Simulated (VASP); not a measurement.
# TiAu (Pmma) in VASP: further runs

Runs on TiAu. Level: PBEsol. Tasks: single point.

Everything below comes from runs of VASP 6.6.1. Logs are shortened: lines on timing, memory, paths and dates and some standing lists are left out, and cuts for length are marked.

### 1 The cell of the first run

It takes space group Pmma (No. 51, orthorhombic). Conventional cell: a = 4.615 Å, b = 2.955 Å, c = 4.948 Å, α = 90.00°, β = 90.00°, γ = 90.00°. Within 3.7 Å of Ti (site symmetry mm2) lie 8 Au at 2.83 to 2.90 Å and 4 Ti at 2.91 to 2.96 Å. Au (site symmetry mm2) has 8 Ti at 2.83 to 2.90 Å and 4 Au at 2.89 to 2.96 Å within 3.7 Å.

### 2 Single point, PBEsol

Input file INCAR:

```
PREC     = Accurate       # precision mode
ENCUT    = 500            # plane-wave cutoff, eV
EDIFF    = 1E-6           # SCF threshold, eV
ISMEAR   = 1              # smearing method
SIGMA    = 0.1            # smearing width, eV
LREAL    = F              # projectors in reciprocal space
LASPH    = T              # aspherical terms in the spheres
NELM     = 120            # most SCF steps
ALGO     = Normal         # electronic algorithm
ISIF     = 2              # what is computed and relaxed
LWAVE    = F              # write WAVECAR
LCHARG   = F              # write CHGCAR
GGA      = PS             # functional
NBANDS   = 31             # bands
GGA_COMPAT= F
```

Input file KPOINTS:

```
regular mesh
0
Gamma
  4 6 4
```

Input file POSCAR:

```
TiAu
1.0
    4.6150700000      0.0000000000      0.0000000000
    0.0000000000      2.9551900000      0.0000000000
    0.0000000000      0.0000000000      4.9475100000
Ti Au
2 2
Direct
    0.2500000000      0.0000000000      0.8201900000
    0.7500000000      0.0000000000      0.1798100000
    0.2500000000      0.5000000000      0.3241100000
    0.7500000000      0.5000000000      0.6758900000
```

Potentials or basis: VASP PAW PBE potentials, release 64 (Ti_sv, Au).

Launch:

```bash
$ cat potpaw_PBE.64/Ti_sv/POTCAR potpaw_PBE.64/Au/POTCAR > POTCAR
$ mpirun -np 1 vasp_std > vasp.out
```

OUTCAR:

```text
PREC = Accurate
   ENCUT = 500
   EDIFF = 1E-6
   ISMEAR = 1
   LREAL = F
   LASPH = T
   NELM = 120
   ISIF = 2
   GGA = PS

 ion  position               nearest neighbor table
   1  0.250  0.000  0.820-   4 2.83   4 2.83   4 2.83   4 2.83   3 2.86   3 2.86   3 2.90   3 2.90
                             2 2.91   2 2.91
   2  0.750  0.000  0.180-   3 2.83   3 2.83   3 2.83   3 2.83   4 2.86   4 2.86   4 2.90   4 2.90
                             1 2.91   1 2.91
   3  0.250  0.500  0.324-   2 2.83   2 2.83   2 2.83   2 2.83   1 2.86   1 2.86   4 2.89   4 2.89
                             1 2.90   1 2.90
   4  0.750  0.500  0.676-   1 2.83   1 2.83   1 2.83   1 2.83   2 2.86   2 2.86   3 2.89   3 2.89
                             2 2.90   2 2.90

  LATTYP: Found a simple orthorhombic cell.
 ALAT       =     2.9551900000
 B/A-ratio  =     1.5616830052
 C/A-ratio  =     1.6741766181

  Lattice vectors:

 A1 = (   0.0000000000,  -2.9551900000,   0.0000000000)
 A2 = (   4.6150700000,   0.0000000000,   0.0000000000)
 A3 = (   0.0000000000,   0.0000000000,   4.9475100000)

Analysis of symmetry for initial positions (statically):
=====================================================================
 Subroutine PRICEL returns:
 Original cell was already a primitive cell.

 Routine SETGRP: Setting up the symmetry group for a
 simple orthorhombic supercell.

 Subroutine GETGRP returns: Found  8 space group operations
 (whereof  4 operations were pure point group operations)
 out of a pool of  8 trial point group operations.

The static configuration has the point symmetry C_2h.
 The point group associated with its full space group is D_2h.

Analysis of symmetry for dynamics (positions and initial velocities):
=====================================================================
 Subroutine PRICEL returns:
 Original cell was already a primitive cell.

 Routine SETGRP: Setting up the symmetry group for a
 simple orthorhombic supercell.

 Subroutine GETGRP returns: Found  8 space group operations
 (whereof  4 operations were pure point group operations)
 out of a pool of  8 trial point group operations.

The dynamic configuration has the point symmetry C_2h.
 The point group associated with its full space group is D_2h.

 Subroutine INISYM returns: Found  8 space group operations
 (whereof  4 operations are pure point group operations),
 and found     1 'primitive' translations

[... 99 lines left out ...]
   LREAL  =      F    real-space projection
   EDIFFG = 0.1E-04   stopping-criterion for IOM
   NSW    =      0    number of steps for IOM
   IBRION =     -1    ionic relax: 0-MD 1-quasi-New 2-CG
   NFREE  =      0    steps in history (QN), initial steepest desc. (CG)
   ISIF   =      2    stress and relaxation
   ISYM   =      2    0-nonsym 1-usesym 2-fastsym
   POTIM  = 0.5000    time-step for ionic-motion
   TEBEG  =    0.0;   TEEND  =   0.0 temperature during run
   PSTRESS=    0.0 pullay stress
   NELECT =      46.0000    total number of electrons
   NUPDOWN=      -1.0000    fix difference up-down
   EMIN   =  10.00;   EMAX   =-10.00  energy-range for DOS
   EFERMI =   0.00;   METHOD = LEGACY
   ISMEAR =     1;   SIGMA  =   0.10  broadening in eV -4-tet -1-fermi 0-gaus
   EFERMI_NEDOS =   21; number of points for ismear=-14 and -15
   IALGO  =     38    algorithm
   IMIX   =      4    mixing-type and parameters
     AMIX     =   0.40;   BMIX     =  1.00
     AMIX_MAG =   1.60;   BMIX_MAG =  1.00
  volume/ion in A,a.u.               =      16.87       113.84
  Fermi-wavevector in a.u.,A,eV,Ry     =   1.440823  2.722761 28.245301  2.075971
  Thomas-Fermi vector in A             =   2.559524
   LORBIT       =      0    0 simple, 1 ext, 2 COOP (PROOUT), +10 PAW based schemes
   GGA     = PS    functional components
   LHFCALC =     F    Hartree Fock is set to
   AEXX    =    0.0000 exact exchange contribution
   IVDW    =     0    specifies the selected vdW correction
   LEPSILON=     F    determine dielectric tensor
   LRPA    =     F    only Hartree local field effects (RPA)
 non-spin polarized calculation
 Methfessel and Paxton  Order N= 1 SIGMA  =   0.10
  energy-cutoff  :      500.00
  volume of cell :       67.48
 maximum number of plane-waves:      1730
 NGX is ok and might be reduce to    36
   NGX = 17   NGY = 11   NGZ = 19

 number of electron      46.0000007 magnetization

 Free energy of the ion-electron system (eV)
  ---------------------------------------------------
  ext. energy  EPLUGINS =         0.00000000
  ---------------------------------------------------
  free energy    TOTEN  =       -26.14926395 eV

  energy without entropy =      -26.13907229  energy(sigma->0) =      -26.14586673

 E-fermi :   9.3047     XC(G=0): -12.3737

 val. band max:        9.2942256723   @ k =   0.2500   0.0000   0.0000
 cond. band min:       9.3211126439   @ k =   0.5000   0.5000   0.5000
 fundamental gap:      0.0268869716
 Fermi energy:         9.3047429084

 k-point     1 :       0.0000    0.0000    0.0000
  band No.  band energies     occupation
      1     -47.6533      2.00000
      2     -47.6117      2.00000
      3     -24.0882      2.00000
      4     -24.0877      2.00000
      5     -23.9722      2.00000
      6     -23.8765      2.00000
[... 805 lines left out ...]
     30      11.9008      0.00000
     31      12.7277      0.00000

 [... further k-points ...]

------------------------ aborting loop because EDIFF is reached ----------------------------------------

  FORCE on cell =-STRESS in cart. coord.  units (eV):
  Direction    XX          YY          ZZ          XY          YZ          ZX
  --------------------------------------------------------------------------------------
  -------------------------------------------------------------------------------------
  Total       -2.0768660     -3.5856429     -2.1619722      0.0000000      0.0000000      0.0000000
  in kB      -49.3138244    -85.1387445    -51.3346157      0.0000000      0.0000000      0.0000000
  external PRESSURE =     -61.9290615 kB  Pullay stress =       0.0000000 kB

 VOLUME and BASIS-vectors are now :
 -----------------------------------------------------------------------------
  energy-cutoff  :      500.00
  volume of cell :       67.48
      direct lattice vectors                 reciprocal lattice vectors
     4.615070000  0.000000000  0.000000000     0.216681437  0.000000000  0.000000000
     0.000000000  2.955190000  0.000000000     0.000000000  0.338387718  0.000000000
     0.000000000  0.000000000  4.947510000     0.000000000  0.000000000  0.202121875

 POSITION                                       TOTAL-FORCE (eV/Angst)
 -----------------------------------------------------------------------------------
      1.15377      0.00000      4.05790        -0.000000      0.000000     -0.346280
      3.46130      0.00000      0.88961         0.000000      0.000000      0.346280
      1.15377      1.47759      1.60354         0.000000     -0.000000     -0.123324
      3.46130      1.47759      3.34397         0.000000      0.000000      0.123324
 -----------------------------------------------------------------------------------
    total drift:                                0.000000      0.000000      0.000000

  FREE ENERGIE OF THE ION-ELECTRON SYSTEM (eV)
  ---------------------------------------------------
  free  energy   TOTEN  =       -26.1492639459 eV

  energy  without entropy=      -26.1390722869  energy(sigma->0) =      -26.14586673
```

OSZICAR:

```text
N       E                     dE             d eps       ncg     rms          rms(c)
DAV:   1     0.512713136645E+03    0.51271E+03   -0.22588E+04  2232   0.167E+03
DAV:   2     0.212271468204E+02   -0.49149E+03   -0.46869E+03  2344   0.480E+02
DAV:   3    -0.264713181094E+02   -0.47698E+02   -0.46023E+02  3480   0.132E+02
DAV:   4    -0.299831327329E+02   -0.35118E+01   -0.34726E+01  3060   0.312E+01
DAV:   5    -0.301482759498E+02   -0.16514E+00   -0.16509E+00  2863   0.540E+00    0.165E+01
DAV:   6    -0.263394304715E+02    0.38088E+01   -0.12135E+01  2636   0.273E+01    0.550E+00
DAV:   7    -0.261753668823E+02    0.16406E+00   -0.11269E+00  2953   0.626E+00    0.379E+00
DAV:   8    -0.261592037716E+02    0.16163E-01   -0.11775E-01  2924   0.220E+00    0.182E+00
DAV:   9    -0.261528803891E+02    0.63234E-02   -0.86919E-02  2753   0.288E+00    0.452E-01
DAV:  10    -0.261491633308E+02    0.37171E-02   -0.14170E-02  2755   0.106E+00    0.648E-02
DAV:  11    -0.261492587208E+02   -0.95390E-04   -0.81107E-04  3088   0.184E-01    0.647E-02
DAV:  12    -0.261492647326E+02   -0.60118E-05   -0.11722E-04  2863   0.733E-02    0.214E-02
DAV:  13    -0.261492639459E+02    0.78678E-06   -0.53797E-06  2654   0.163E-02
   1 F= -.26149264E+02 E0= -.26145867E+02  d E =-.101917E-01
```

Run time: 68 s. Hardware: 1 thread of AMD EPYC 7R43 (Zen 3), shared host; peak memory 0.18 GiB.

Results:

| Quantity | Value |
| --- | --- |
| Free energy | -26.1493 eV |
| Pressure | -6.2 GPa |
| Largest force | 0.346 eV/Å |
| Band gap on the k mesh | zero (bands 23 and 24 overlap by 1.54 eV) |

Forces in eV/Å, atoms in the order of the input:
```
Ti   0.000  0.000 -0.346
Ti   0.000  0.000  0.346
Au   0.000  0.000 -0.123
Au   0.000  0.000  0.123
```

Caveat: the cell stands under tension; the PAW data sets were made with another functional, which shifts forces and pressure a little; spin-orbit coupling is left out, which moves the levels of the heavy elements.

### 3 Single point, PBEsol

Input file INCAR:

```
PREC = Accurate
ENCUT = 500
EDIFF = 1E-6
ISMEAR = 1
SIGMA = 0.1
LREAL = F
LASPH = T
NELM = 120
ALGO = Normal
ISIF = 2
LWAVE = F
LCHARG = F
GGA = PS
NBANDS = 31
GGA_COMPAT = F
```

Input file KPOINTS:

```
regular mesh
0
Gamma
  5 8 5
```

POSCAR is that of step 2.

Potentials or basis: VASP PAW PBE potentials, release 64 (Ti_sv, Au).

Launch:

```bash
$ cat potpaw_PBE.64/Ti_sv/POTCAR potpaw_PBE.64/Au/POTCAR > POTCAR
$ mpirun -np 1 vasp_std > vasp.out
```

It took 99 s on 1 thread of AMD EPYC 7R43 (Zen 3), shared host; peak memory 0.19 GiB.

It converged, with:

- Free energy: -26.1413 eV
- Pressure: -6.3 GPa
- Largest force: 0.301 eV/Å
- Band gap on the k mesh: zero (bands 23 and 24 overlap by 0.87 eV)

Forces in eV/Å, atoms in the order of the input:
```
Ti   0.000  0.000 -0.301
Ti   0.000  0.000  0.301
Au   0.000  0.000 -0.142
Au   0.000  0.000  0.142
```

Stress tensor (GPa, compression positive):
```
-4.69  0.00  0.00
 0.00 -9.09  0.00
 0.00  0.00 -5.07
```

Levels at points of the mesh, in eV from the Fermi level:
```csv
k point,band 20,band 21,band 22,band 23,band 24,band 25,band 26,band 27
"(0.00, 0.00, 0.00)",-2.83,-1.25,-0.34,-0.20,0.05,0.07,1.73,1.97
"(0.00, 0.50, 0.00)",-1.65,-1.24,-1.03,-1.00,-0.06,-0.03,1.04,1.84
```

Caveat: the cell stands under tension; the PAW data sets were made with another functional, which shifts forces and pressure a little; spin-orbit coupling is left out, which moves the levels of the heavy elements.

The gap in the log of VASP goes by the Fermi energy; the results here count the filled bands.